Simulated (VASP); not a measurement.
# CaOsO3 (Pm-3m) in VASP: a series of runs, part 2 of 2

VASP 6.6.1.

### Step 4. Single point, PBEsol

This run uses another cell than the first one, of 11.85 Å³/atom.

Contents of INCAR:

```
PREC = Accurate
ENCUT = 520
EDIFF = 1E-6
ISMEAR = 1
SIGMA = 0.15
LREAL = F
LASPH = T
NELM = 60
ALGO = Normal
ISIF = 2
LWAVE = F
LCHARG = F
GGA = PS
NBANDS = 26
```

Contents of KPOINTS:

```
Automatic mesh
0
Gamma
  6 6 6
```

Contents of POSCAR:

```
CaOsO3
1.0
    3.8987488441      0.0000000000      0.0000000000
    0.0000000000      3.8987488441      0.0000000000
    0.0000000000      0.0000000000      3.8987488441
Ca Os O
1 1 3
Direct
    0.0000000000      0.0000000000      0.0000000000
    0.5000000000      0.5000000000      0.5000000000
    0.5000000000      0.5000000000      0.0000000000
    0.5000000000      0.0000000000      0.5000000000
    0.0000000000      0.5000000000      0.5000000000
```

Potentials or basis: VASP PAW PBE potentials, release 64 (Ca_sv, Os, O).

On the command line:

```
$ cat potpaw_PBE.64/Ca_sv/POTCAR potpaw_PBE.64/Os/POTCAR potpaw_PBE.64/O/POTCAR > POTCAR
$ mpirun -np 1 vasp_std > vasp.out
```

OUTCAR:

```text
PREC = Accurate
   ENCUT = 520
   EDIFF = 1E-6
   ISMEAR = 1
   LREAL = F
   LASPH = T
   NELM = 60
   ISIF = 2
   GGA = PS

 ion  position               nearest neighbor table
   1  0.000  0.000  0.000-
   2  0.500  0.500  0.500-   3 1.95   4 1.95   5 1.95   3 1.95   4 1.95   5 1.95
   3  0.500  0.500  0.000-   2 1.95   2 1.95
   4  0.500  0.000  0.500-   2 1.95   2 1.95
   5  0.000  0.500  0.500-   2 1.95   2 1.95

  LATTYP: Found a simple cubic cell.
 ALAT       =     3.8987488441

  Lattice vectors:

 A1 = (   3.8987488441,   0.0000000000,   0.0000000000)
 A2 = (   0.0000000000,   3.8987488441,   0.0000000000)
 A3 = (   0.0000000000,   0.0000000000,   3.8987488441)

Analysis of symmetry for initial positions (statically):
=====================================================================
 Subroutine PRICEL returns:
 Original cell was already a primitive cell.

[... 167 lines left out ...]
  free energy    TOTEN  =       -38.06414198 eV

  energy without entropy =      -38.05012569  energy(sigma->0) =      -38.05946988

 E-fermi :   6.4603     XC(G=0): -11.6132

 val. band max:        6.4592082678   @ k =   0.5000   0.3333   0.0000
 cond. band min:       6.4696500268   @ k =   0.5000   0.1667   0.0000
 fundamental gap:      0.0104417590
 Fermi energy:         6.4603300138

 k-point     1 :       0.0000    0.0000    0.0000
  band No.  band energies     occupation
      1     -35.3045      2.00000
      2     -16.3482      2.00000
      3     -16.3482      2.00000
      4     -16.3482      2.00000
      5     -14.6769      2.00000
      6     -13.5742      2.00000
[... 569 lines left out ...]
     25      11.7807      0.00000
     26      13.5187      0.00000

------------------------ aborting loop because EDIFF is reached ----------------------------------------

  FORCE on cell =-STRESS in cart. coord.  units (eV):
  Direction    XX          YY          ZZ          XY          YZ          ZX
  --------------------------------------------------------------------------------------
  -------------------------------------------------------------------------------------
  Total        0.3697369      0.3697369      0.3697369      0.0000000     -0.0000000     -0.0000000
  in kB        9.9960321      9.9960321      9.9960321      0.0000000     -0.0000000     -0.0000000
  external PRESSURE =       9.9960321 kB  Pullay stress =       0.0000000 kB

 VOLUME and BASIS-vectors are now :
 -----------------------------------------------------------------------------
  energy-cutoff  :      520.00
  volume of cell :       59.26
      direct lattice vectors                 reciprocal lattice vectors
     3.898748844  0.000000000  0.000000000     0.256492542  0.000000000  0.000000000
     0.000000000  3.898748844  0.000000000     0.000000000  0.256492542  0.000000000
     0.000000000  0.000000000  3.898748844     0.000000000  0.000000000  0.256492542

 POSITION                                       TOTAL-FORCE (eV/Angst)
 -----------------------------------------------------------------------------------
      0.00000      0.00000      0.00000         0.000000      0.000000      0.000000
      1.94937      1.94937      1.94937         0.000000      0.000000      0.000000
      1.94937      1.94937      0.00000         0.000000      0.000000      0.000000
      1.94937      0.00000      1.94937         0.000000      0.000000      0.000000
      0.00000      1.94937      1.94937         0.000000      0.000000      0.000000
 -----------------------------------------------------------------------------------
    total drift:                                0.000000      0.000000     -0.000000

  FREE ENERGIE OF THE ION-ELECTRON SYSTEM (eV)
  ---------------------------------------------------
  free  energy   TOTEN  =       -38.0641419798 eV

  energy  without entropy=      -38.0501256877  energy(sigma->0) =      -38.05946988
```

OSZICAR:

```text
N       E                     dE             d eps       ncg     rms          rms(c)
DAV:   1     0.311949573721E+03    0.31195E+03   -0.18789E+04  1040   0.139E+03
DAV:   2    -0.160289732511E+02   -0.32798E+03   -0.31314E+03  1166   0.400E+02
DAV:   3    -0.427376004485E+02   -0.26709E+02   -0.26077E+02  1304   0.106E+02
DAV:   4    -0.436468634384E+02   -0.90926E+00   -0.90372E+00  1710   0.183E+01
DAV:   5    -0.436636607425E+02   -0.16797E-01   -0.16761E-01  1314   0.215E+00    0.511E+01
DAV:   6    -0.382983667433E+02    0.53653E+01   -0.27963E+01  1438   0.367E+01    0.182E+01
DAV:   7    -0.381310174482E+02    0.16735E+00   -0.26105E+00  1418   0.124E+01    0.154E+01
DAV:   8    -0.380765840111E+02    0.54433E-01   -0.26302E-01  1502   0.440E+00    0.436E+00
DAV:   9    -0.380641329977E+02    0.12451E-01   -0.46309E-02  1270   0.144E+00    0.362E-01
DAV:  10    -0.380643181464E+02   -0.18515E-03   -0.62139E-03  1588   0.527E-01    0.497E-01
DAV:  11    -0.380641278057E+02    0.19034E-03   -0.83177E-04  1400   0.209E-01    0.238E-01
DAV:  12    -0.380641418725E+02   -0.14067E-04   -0.11825E-04  1334   0.688E-02    0.430E-02
DAV:  13    -0.380641419798E+02   -0.10726E-06   -0.49663E-06  1340   0.178E-02
   1 F= -.38064142E+02 E0= -.38059470E+02  d E =-.140163E-01
```

Run time: 63 s. Hardware: 1 thread of Intel Xeon 8259CL, shared host; peak memory 0.19 GiB.

Results:

```yaml
Free_energy: -38.0641 eV
Pressure: 1.0 GPa
Band_gap_on_the_k_mesh: zero (bands 18 and 19 overlap by 4.21 eV)
```

Caveat: the PAW data sets were made with another functional, which shifts forces and pressure a little; spin-orbit coupling is left out, which moves the levels of the heavy elements.

### Step 5. Summary

```tsv
cell	gap on the mesh (eV)	pressure (GPa)
a = 3.787 Å, 5 atoms	none	24.5
a = 3.844 Å, 5 atoms	none	11.4
a = 3.899 Å, 5 atoms	none	1.0
```

Alike in all rows: task single point; level PBEsol; potentials or basis VASP PAW PBE potentials, release 64 (Ca_sv, Os, O); no spin polarisation; k mesh 6 × 6 × 6; cutoff (eV) 520; smearing methfessel-paxton 0.15 eV.

Caveats: the PAW data sets were made with another functional, which shifts forces and pressure a little; spin-orbit coupling is left out, which moves the levels of the heavy elements; the cell stands under pressure (at least some runs).

Total energies depend on the potentials used, so only differences within one code and one set of settings carry meaning.
